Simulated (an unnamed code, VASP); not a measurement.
One calculation of Si, two programs

```
Si
1.0
     0.00000    2.72212    2.72212
     2.72212    0.00000    2.72212
     2.72212    2.72212    0.00000
Si
2
Direct
  0.75000 0.75000 0.75000
  0.50000 0.50000 0.50000
```

Alike in both runs: functional r2SCAN; k mesh 8 × 8 × 8; occupations gaussian, width 0.02 eV; no spin polarisation.

The unnamed code relaxed the structure, and its values are those at the end. VASP's run is a single point on that final structure, the one shown.

|  | VASP | unnamed code |
| --- | --- | --- |
| version | VASP 6.6.1 | unnamed code |
| potentials or method | VASP PAW PBE potentials, release 64 (Si) | scalar-relativistic, plane waves, PAW |
| plane-wave cutoff (eV) | 520 | 500 |
| valence electrons in the cell | 8 | 8 |

VASP gave:

| Item | Value |
| --- | --- |
| gap on the k mesh at the Fermi level (eV) | 0.83 |
| least direct gap on the mesh (eV) | 2.75 |
| pressure (GPa) | -0.2 |

What did the unnamed code give for the same quantities?

gap on the k mesh at the Fermi level (eV): 0.81; least direct gap on the mesh (eV): 2.74; pressure (GPa): 0.0.

Caveats: the PAW data sets were made with another functional, which shifts forces and pressure a little (VASP). A k mesh can miss the band edges. r2SCAN opens gaps a little over a GGA but as a rule still falls short of measured ones.

How long it took:

|  | unnamed code | VASP |
| --- | --- | --- |
| wall time | 3.4 s | not given |
| run on | 4 threads | 1 core |
| processor | Intel Xeon at 2.7 GHz | Intel Xeon Platinum 8559C (Emerald Rapids) |
| launch command | `dft run input.yaml --threads 4 --pin off --max-ram 6144MiB --backend cpu --events-out ev --progress --plain --runs-dir out` | `mpirun -np 1 vasp_std > vasp.out` |

Each time is that of a single run on a host shared with other jobs, which can slow it. The unnamed code's time covers its whole relaxation, of 3 steps. The unnamed code was a development build.
